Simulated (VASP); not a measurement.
## CaF2 (Fluorite): structure and properties in VASP

How well does LDA reproduce what experiment finds for CaF2 (Fluorite)? The cell is relaxed first, and properties follow on it. The steps: relaxing cell and atoms (LDA), second relaxation, density, ELF and potential (LDA), band structure (LDA), total and projected DOS (LDA), zone-centre phonons (LDA), dielectric tensor and Born charges (LDA), optical spectrum (LDA), band structure (HSE06) and band structure (TB-mBJ). The start is a cell from a database of measured crystal structures.

Calculated with VASP 6.6.1; LDA; plane waves and PAW (Ca_sv, F), in the first sound run; inputs show where later runs differ.

Experimental background.

For CaF2, fluorite (Bridgman-grown crystal machined into a cylinder, 81 K), “Microwave characterisation of CaF2 at cryogenic temperatures using a dielectric resonator technique” (2012, arxiv:1209.0110) gives, by TE011 dielectric resonator: static dielectric constant (real relative permittivity at 29.25 GHz, 81 K) 6.505 ± 0.026 [Microwave value at 29.25 GHz; uncertainty dominated by sample dimensions].

### Step 1. The starting structure

Before any relaxation, the start is as follows. The structure is cubic, space group Fm-3m (No. 225). The conventional cell has a = 5.462 Å, b = 5.462 Å, c = 5.462 Å, α = 90.00°, β = 90.00°, γ = 90.00°. Ca has 8 F at 2.37 Å nearest. Nearest to F lie 4 Ca at 2.37 Å. Farther neighbours and most contacts between anions are not listed.

Structure file:

```xyz
3
Lattice="0.0000 2.7310 2.7310 2.7310 0.0000 2.7310 2.7310 2.7310 0.0000" Properties=species:S:1:pos:R:3 pbc="T T T"
Ca    0.0000    0.0000    0.0000
F     1.3655    1.3655    1.3655
F     4.0965    4.0965    4.0965
```

### Step 2. Relaxing cell and atoms (LDA)

Properties are meant for the cell that this level of theory prefers, so cell and atoms are relaxed first (ISIF = 3) until forces and stress are small; EDIFFG sets the threshold. LDA, the lowest rung, knows the local density alone.

The input, INCAR:

```
SYSTEM = CaF2
PREC = Accurate
ENCUT = 520
EDIFF = 1E-06
NELM = 100
ISMEAR = 0
SIGMA = 0.05
LREAL = .FALSE.
ALGO = Normal
GGA = CA
NBANDS = 18
LORBIT = 11
LWAVE = .FALSE.
LCHARG = .FALSE.
KPAR = 2
IBRION = 2
NSW = 60
ISIF = 3
EDIFFG = -0.01
```

The input, POSCAR:

```
CaF2
1.0
    0.0000000000      2.7310000000      2.7310000000
    2.7310000000      0.0000000000      2.7310000000
    2.7310000000      2.7310000000      0.0000000000
Ca F
1 2
Direct
    0.0000000000      0.0000000000      0.0000000000
    0.2500000000      0.2500000000      0.2500000000
    0.7500000000      0.7500000000      0.7500000000
```

The input, KPOINTS:

```
Automatic mesh
0
Gamma
7 7 7
0 0 0
```

PAW data sets: Ca_sv and F (LDA family, release 64).

The run is started by

```bash
$ mpirun -np 2 vasp_std
```

Output:

```text
[banner, memory and clock lines left out]
running    2 mpi-ranks, on    1 nodes
 distrk:  each k-point on    1 cores,    2 groups
 distr:  one band on    1 cores,    1 groups

 POSCAR found type information on POSCAR CaF
 POSCAR found :  2 types and       3 ions
 LDA part: xc-table for (Slater(with rela. corr.)+CA(PZ))
 , standard interpolation
 POSCAR, INCAR and KPOINTS ok, starting setup
 FFT: planning ... GRIDC
 FFT: planning ... GRID_SOFT
 FFT: planning ... GRID
 WAVECAR not read
 entering main loop
       N       E                     dE             d eps       ncg     rms          rms(c)
DAV:   1     0.221733075770E+03    0.22173E+03   -0.13928E+04   720   0.137E+03
DAV:   2    -0.885598388077E+01   -0.23059E+03   -0.22520E+03   866   0.362E+02
DAV:   3    -0.198351840235E+02   -0.10979E+02   -0.10943E+02   788   0.847E+01
DAV:   4    -0.202364055294E+02   -0.40122E+00   -0.40087E+00  1170   0.128E+01
DAV:   5    -0.202397160842E+02   -0.33106E-02   -0.33103E-02   822   0.126E+00    0.772E+00
DAV:   6    -0.190181164513E+02    0.12216E+01   -0.55812E+00   742   0.163E+01    0.311E+00
DAV:   7    -0.189768421262E+02    0.41274E-01   -0.15801E-01   834   0.374E+00    0.167E+00
DAV:   8    -0.189570105160E+02    0.19832E-01   -0.30822E-02   926   0.197E+00    0.164E-01
DAV:   9    -0.189576188368E+02   -0.60832E-03   -0.44419E-03  1010   0.471E-01    0.116E-01
DAV:  10    -0.189577843056E+02   -0.16547E-03   -0.45523E-04   810   0.187E-01    0.151E-02
DAV:  11    -0.189577881536E+02   -0.38480E-05   -0.21902E-05   928   0.445E-02    0.874E-03
DAV:  12    -0.189577875764E+02    0.57721E-06   -0.62906E-06  1082   0.251E-02
   1 F= -.18957788E+02 E0= -.18957788E+02  d E =-.189578E+02
 curvature:   0.00 expect dE= 0.000E+00 dE for cont linesearch  0.000E+00
 trial: gam= 0.00000 g(F)=  0.243E-47 g(S)=  0.115E+00 ort = 0.000E+00 (trialstep = 0.100E+01)
 search vector abs. value=  0.115E+00
 bond charge predicted
       N       E                     dE             d eps       ncg     rms          rms(c)
DAV:   1    -0.203355141564E+02   -0.13777E+01   -0.28639E+01   838   0.506E+01    0.885E+00
DAV:   2    -0.191383383528E+02    0.11972E+01   -0.54075E+00   736   0.181E+01    0.225E+00
DAV:   3    -0.190243187112E+02    0.11402E+00   -0.25898E-01  1076   0.582E+00    0.922E-01
DAV:   4    -0.190087428404E+02    0.15576E-01   -0.10324E-01  1126   0.247E+00    0.314E-01
DAV:   5    -0.190093401130E+02   -0.59727E-03   -0.15450E-03   820   0.382E-01    0.269E-01
DAV:   6    -0.190119808377E+02   -0.26407E-02   -0.52407E-03  1174   0.414E-01    0.707E-02
DAV:   7    -0.190119953630E+02   -0.14525E-04   -0.55974E-05   772   0.904E-02    0.391E-02
DAV:   8    -0.190120204437E+02   -0.25081E-04   -0.51630E-05  1012   0.794E-02    0.769E-03
DAV:   9    -0.190120206772E+02   -0.23344E-06   -0.18746E-06   742   0.150E-02
   2 F= -.19012021E+02 E0= -.19012021E+02  d E =-.542331E-01
 trial-energy change:   -0.054233  1 .order   -0.051616   -0.115261    0.012029
 step:   0.9151(harm=  0.9055)  dis= 0.00000  next Energy=   -19.012530 (dE=-0.547E-01)
 bond charge predicted
       N       E                     dE             d eps       ncg     rms          rms(c)
DAV:   1    -0.190219305570E+02   -0.99101E-02   -0.20838E-01   842   0.436E+00    0.742E-01
DAV:   2    -0.190134502477E+02    0.84803E-02   -0.37968E-02   782   0.152E+00    0.191E-01
DAV:   3    -0.190125944908E+02    0.85576E-03   -0.17172E-03  1056   0.488E-01    0.784E-02
DAV:   4    -0.190124754461E+02    0.11904E-03   -0.81784E-04  1134   0.215E-01    0.273E-02
DAV:   5    -0.190124780888E+02   -0.26427E-05   -0.11146E-05   794   0.317E-02    0.258E-02
DAV:   6    -0.190125004565E+02   -0.22368E-04   -0.44075E-05  1182   0.394E-02    0.729E-03
DAV:   7    -0.190125000968E+02    0.35974E-06   -0.11545E-06   628   0.130E-02
   3 F= -.19012500E+02 E0= -.19012500E+02  d E =-.547125E-01
 curvature:  -0.45 expect dE=-0.164E-05 dE for cont linesearch -0.164E-05
 trial: gam=-0.00560 g(F)=  0.146E-47 g(S)=  0.365E-05 ort = 0.649E-03 (trialstep = 0.983E+00)
 search vector abs. value=  0.216E-09
 reached required accuracy - stopping structural energy minimisation
```

Run time: 23 s. Hardware: 2 MPI ranks of Intel Xeon Platinum 8259CL at 2.50GHz (Skylake/Cascade Lake), shared host; peak memory 0.29 GiB.

Lines that name or quote the potential files are left out of all logs, and their timing lines are given in words.

Parts of OUTCAR (step 2):

```text
ion  position               nearest neighbor table
   1  0.000  0.000  0.000-   3 2.37   3 2.37   3 2.37   2 2.37   3 2.37   2 2.37   2 2.37   2 2.37

  LATTYP: Found a face centered cubic cell.
 ALAT       =     5.4620000000

 Subroutine GETGRP returns: Found 48 space group operations
 (whereof 48 operations were pure point group operations)

The static configuration has the point symmetry O_h .

 Found     20 irreducible k-points:

   k-points           NKPTS =     20   k-points in BZ     NKDIM =     20   number of bands    NBANDS=     18

   dimension x,y,z NGX =    30 NGY =   30 NGZ =   30
   dimension x,y,z NGXF=    60 NGYF=   60 NGZF=   60

   ENCUT  =  520.0 eV  38.22 Ry    6.18 a.u.   7.18  7.18  7.18*2*pi/ulx,y,z

   NELECT =      24.0000    total number of electrons

 k-points in reciprocal lattice and weights: Automatic mesh
   0.00000000  0.00000000  0.00000000       0.003
   0.14285714  0.00000000  0.00000000       0.023
   0.28571429  0.00000000  0.00000000       0.023
   0.42857143  0.00000000  0.00000000       0.023
   0.14285714  0.14285714  0.00000000       0.017
   0.28571429  0.14285714  0.00000000       0.070
   0.42857143  0.14285714  0.00000000       0.070
  -0.42857143  0.14285714  0.00000000       0.070
  -0.28571429  0.14285714  0.00000000       0.070
[...]
-0.42857143  0.42857143  0.14285714       0.070
  -0.28571429  0.42857143  0.14285714       0.070

 average (electrostatic) potential at core
       1 -44.9619       2 -76.5062       3 -76.5062

 E-fermi :  -0.6854

 k-point     1 :       0.0000    0.0000    0.0000
  band No.  band energies     occupation
    ...
      8      -3.3713      2.00000
      9      -3.3713      2.00000
     10      -1.2396      2.00000
     11      -1.2396      2.00000
     12      -1.2396      2.00000
     13       6.3469      0.00000
     14       8.3140      0.00000
     15       8.3140      0.00000
     16      10.7781      0.00000
     17      10.7781      0.00000
    ...

 k-point     2 :       0.1429    0.0000    0.0000
  band No.  band energies     occupation
    ...
      8      -3.2662      2.00000
      9      -3.1701      2.00000
     10      -1.4996      2.00000
     11      -1.3442      2.00000
     12      -1.3442      2.00000
     13       6.8802      0.00000
     14       8.3672      0.00000
     15       8.3672      0.00000
     16      10.5636      0.00000
     17      10.7141      0.00000
    ...

 k-point     3 :       0.2857    0.0000    0.0000
  band No.  band energies     occupation
    ...
      8      -3.0067      2.00000
      9      -2.7320      2.00000
     10      -1.9884      2.00000
     11      -1.5906      2.00000
     12      -1.5906      2.00000
     13       7.9569      0.00000
     14       8.4811      0.00000
     15       8.4811      0.00000
     16      10.2673      0.00000
     17      10.5718      0.00000
    ...

  Total       -0.0086992     -0.0086992     -0.0086992      0.0000000      0.0000000     -0.0000000
  in kB       -0.3665819     -0.3665819     -0.3665819      0.0000000      0.0000000     -0.0000000
  external PRESSURE =      -0.3665819 kB  Pullay stress =       0.0000000 kB

  energy-cutoff  :      520.00
  volume of cell :       38.02
      direct lattice vectors                 reciprocal lattice vectors
     0.000000000  2.668881604  2.668881604    -0.187344391  0.187344391  0.187344391
     2.668881604  0.000000000  2.668881604     0.187344391 -0.187344391  0.187344391
     2.668881604  2.668881604 -0.000000000     0.187344391  0.187344391 -0.187344391

 POSITION                                       TOTAL-FORCE (eV/Angst)
 -----------------------------------------------------------------------------------
      0.00000      0.00000      0.00000         0.000000     -0.000000     -0.000000
      1.33444      1.33444      1.33444         0.000000      0.000000      0.000000
      4.00332      4.00332      4.00332        -0.000000     -0.000000     -0.000000
 -----------------------------------------------------------------------------------
    total drift:                                0.000000     -0.000000      0.000000

  FREE ENERGIE OF THE ION-ELECTRON SYSTEM (eV)
  ---------------------------------------------------
  free  energy   TOTEN  =       -19.0125000968 eV

  energy  without entropy=      -19.0125000968  energy(sigma->0) =      -19.01250010

 reached required accuracy - stopping structural energy minimisation

 total charge
# of ion       s       p       d       tot
------------------------------------------
    1        2.026   5.873   0.258   8.157
    2        1.723   4.376   0.000   6.100
    3        1.723   4.376   0.000   6.100
--------------------------------------------------
tot          5.473  14.625   0.258  20.357

[... 3 further parts left out ...]
```

CONTCAR:

```
CaF2
   1.00000000000000
     0.0000000000000000    2.6688816037391723    2.6688816037391723
     2.6688816037391723    0.0000000000000000    2.6688816037391723
     2.6688816037391723    2.6688816037391723   -0.0000000000000000
  Ca              F
     1     2
Direct
     0.0000000000000000    0.0000000000000000    0.0000000000000000
     0.2500000000000000    0.2500000000000000    0.2500000000000000
     0.7500000000000000    0.7500000000000000    0.7500000000000000
```

The gap is read on the k-mesh alone, so it is an upper bound where the band edges lie off the mesh. The run keeps the 48 symmetry operations of its start, so it cannot find a distortion of lower symmetry.

Relaxation path:

| step | energy less that of the first step (eV) | largest force (eV/Å) | pressure (GPa) | volume (Å³) |
| --- | --- | --- | --- | --- |
| 1 | 0.0000 | 0.0000 | -6.08 | 40.74 |
| 2 | -0.0542 | 0.0000 | 0.68 | 37.77 |
| 3 | -0.0547 | 0.0000 | -0.04 | 38.02 |

| conventional cell, symmetrised | before | after | change |
| --- | --- | --- | --- |
| a (Å) | 5.462 | 5.338 | -2.3 % |
| b (Å) | 5.462 | 5.338 | -2.3 % |
| c (Å) | 5.462 | 5.338 | -2.3 % |
| volume (Å³/atom) | 13.58 | 12.67 | -6.7 % |

Final coordinates:

```
Ca F
1.0
     0.00000    2.66888    2.66888
     2.66888    0.00000    2.66888
     2.66888    2.66888    0.00000
Ca F
1 2
Cartesian
  0.0000 0.0000 0.0000
  1.3344 1.3344 1.3344
  4.0033 4.0033 4.0033
```

This step gave:

- electrons: 24
- bands: 18
- irreducible k-points: 20
- symmetry operations: 48
- free energy (TOTEN): -19.01 eV
- Fermi energy: -0.6854 eV
- pressure: -0.03666 GPa
- metallic: no
- valence top at k: -0.4286, 0.4286, 0
- conduction bottom at k: 0, 0, 0
- least direct gap at k: 0, 0, 0
- SCF cycles over all ionic steps: 28
- gap on the k-mesh: 7.350 eV
- least direct gap on the k-mesh: 7.587 eV

It ends with forces that vanish by symmetry and a pressure of -0.04 GPa. The volume lies -6.7 % from that of the database's start, which holds the thermal and zero-point expansion of its experiment. LDA is known to overbind.

### Step 3. Second relaxation

A relaxation keeps the plane waves of the cell it began with, so it is repeated from the new cell, on a basis made for it.

INCAR is that of step 2.

The input, POSCAR:

```
CaF2
1.0
    0.0000000000      2.6688816037      2.6688816037
    2.6688816037      0.0000000000      2.6688816037
    2.6688816037      2.6688816037      0.0000000000
Ca F
1 2
Direct
    0.0000000000      0.0000000000      0.0000000000
    0.2500000000      0.2500000000      0.2500000000
    0.7500000000      0.7500000000      0.7500000000
```

KPOINTS is that of step 2.

The run is started by

```bash
$ mpirun -np 2 vasp_std
```

Output:

```text
[... set-up lines as in an earlier step ...]
 entering main loop
       N       E                     dE             d eps       ncg     rms          rms(c)
DAV:   1     0.213720100317E+03    0.21372E+03   -0.13655E+04   720   0.137E+03
DAV:   2    -0.100119319296E+02   -0.22373E+03   -0.21614E+03   906   0.360E+02
DAV:   3    -0.199711094230E+02   -0.99592E+01   -0.99332E+01   790   0.825E+01
DAV:   4    -0.202847844718E+02   -0.31368E+00   -0.31341E+00  1160   0.116E+01
DAV:   5    -0.202873498402E+02   -0.25654E-02   -0.25652E-02   798   0.109E+00    0.770E+00
DAV:   6    -0.190688235264E+02    0.12185E+01   -0.53213E+00   738   0.164E+01    0.303E+00
DAV:   7    -0.190269539410E+02    0.41870E-01   -0.15603E-01   834   0.373E+00    0.165E+00
DAV:   8    -0.190066921643E+02    0.20262E-01   -0.30083E-02   902   0.194E+00    0.172E-01
DAV:   9    -0.190070901534E+02   -0.39799E-03   -0.45017E-03   976   0.519E-01    0.114E-01
DAV:  10    -0.190072294644E+02   -0.13931E-03   -0.39010E-04   838   0.170E-01    0.237E-02
DAV:  11    -0.190072359049E+02   -0.64405E-05   -0.24572E-05   834   0.527E-02    0.101E-02
DAV:  12    -0.190072350838E+02    0.82111E-06   -0.91767E-06  1148   0.280E-02
   1 F= -.19007235E+02 E0= -.19007235E+02  d E =-.190072E+02
 curvature:   0.00 expect dE= 0.000E+00 dE for cont linesearch  0.000E+00
 trial: gam= 0.00000 g(F)=  0.411E-46 g(S)=  0.159E-04 ort = 0.000E+00 (trialstep = 0.100E+01)
 search vector abs. value=  0.159E-04
 reached required accuracy - stopping structural energy minimisation
```

Elapsed: 7 s, on 2 MPI ranks; peak memory 0.26 GiB; 13 s of CPU time.

From OUTCAR (step 3):

```text
  LATTYP: Found a face centered cubic cell.
 ALAT       =     5.3377632074

The static configuration has the point symmetry O_h .

 Found     20 irreducible k-points:

   dimension x,y,z NGX =    28 NGY =   28 NGZ =   28
   dimension x,y,z NGXF=    56 NGYF=   56 NGZF=   56

   ENCUT  =  520.0 eV  38.22 Ry    6.18 a.u.   7.02  7.02  7.02*2*pi/ulx,y,z

   NELECT =      24.0000    total number of electrons

 E-fermi :  -0.6851

 k-point     1 :       0.0000    0.0000    0.0000
  band No.  band energies     occupation
    ...
      8      -3.3710      2.00000
      9      -3.3710      2.00000
     10      -1.2393      2.00000
     11      -1.2393      2.00000
     12      -1.2393      2.00000
     13       6.3470      0.00000
     14       8.3141      0.00000
     15       8.3141      0.00000
     16      10.7792      0.00000
     17      10.7792      0.00000
    ...

 k-point     2 :       0.1429    0.0000    0.0000
  band No.  band energies     occupation
    ...
      8      -3.2658      2.00000
      9      -3.1697      2.00000
     10      -1.4993      2.00000
     11      -1.3438      2.00000
     12      -1.3438      2.00000
     13       6.8805      0.00000
     14       8.3673      0.00000
     15       8.3673      0.00000
     16      10.5639      0.00000
     17      10.7147      0.00000
    ...

  Total       -0.0181421     -0.0181421     -0.0181421     -0.0000000     -0.0000000     -0.0000000
  in kB       -0.7645038     -0.7645038     -0.7645038     -0.0000000     -0.0000000     -0.0000000
  external PRESSURE =      -0.7645038 kB  Pullay stress =       0.0000000 kB

  energy-cutoff  :      520.00
  volume of cell :       38.02
      direct lattice vectors                 reciprocal lattice vectors
     0.000000000  2.668881604  2.668881604    -0.187344391  0.187344391  0.187344391
     2.668881604  0.000000000  2.668881604     0.187344391 -0.187344391  0.187344391
     2.668881604  2.668881604  0.000000000     0.187344391  0.187344391 -0.187344391

 POSITION                                       TOTAL-FORCE (eV/Angst)
 -----------------------------------------------------------------------------------
      0.00000      0.00000      0.00000        -0.000000     -0.000000     -0.000000
      1.33444      1.33444      1.33444         0.000000      0.000000      0.000000
      4.00332      4.00332      4.00332        -0.000000     -0.000000     -0.000000
 -----------------------------------------------------------------------------------
    total drift:                                0.000000      0.000000      0.000000

  FREE ENERGIE OF THE ION-ELECTRON SYSTEM (eV)
  ---------------------------------------------------
  free  energy   TOTEN  =       -19.0072350838 eV

  energy  without entropy=      -19.0072350838  energy(sigma->0) =      -19.00723508

 total charge
# of ion       s       p       d       tot
------------------------------------------
    1        2.026   5.873   0.258   8.157
    2        1.725   4.376   0.000   6.101
    3        1.725   4.376   0.000   6.101
--------------------------------------------------
tot          5.477  14.625   0.258  20.360

[... 4 parts as in an earlier step ...]

[... 6 further parts left out ...]
```

CONTCAR:

```
CaF2
   1.00000000000000
     0.0000000000000000    2.6688816037000000    2.6688816037000000
     2.6688816037000000    0.0000000000000000    2.6688816037000000
     2.6688816037000000    2.6688816037000000    0.0000000000000000
  Ca              F
     1     2
Direct
     0.0000000000000000    0.0000000000000000    0.0000000000000000
     0.2500000000000000    0.2500000000000000    0.2500000000000000
     0.7500000000000000    0.7500000000000000    0.7500000000000000
```

Little changed from the start: no atom moved by 0.005 Å and no cell edge by 0.1 %.

This step gave:

```
Fermi energy                    : -0.6851 eV
pressure                        : -0.07645 GPa
SCF cycles over all ionic steps : 12
gap on the k-mesh               : 7.349 eV
least direct gap on the k-mesh  : 7.586 eV
```

It ends with forces that vanish by symmetry and a pressure of -0.08 GPa. The volume moved by under 0.01 %: the run met its threshold at the first step.

(Part 1 of 8 ends here.)

[Lines on the potential files, build, host, timing and source positions are cut from VASP's logs without a mark.]

[Logs are printed without paths, hosts, clocks, repeated set-up lines and the standing remarks that a program may print on its own settings, such as how far it seeks lower states.]

[Hosts, paths, dates, database ids (printed as entryN), source tags and the programs' standing remarks are cut or masked in the printed files.]

[A measured line is paired with the nearest computed mode of its activity, which favours agreement.]

[In band tables of VASP the shares of atoms and orbitals are scaled to a sum of 1 inside the atoms' spheres.]
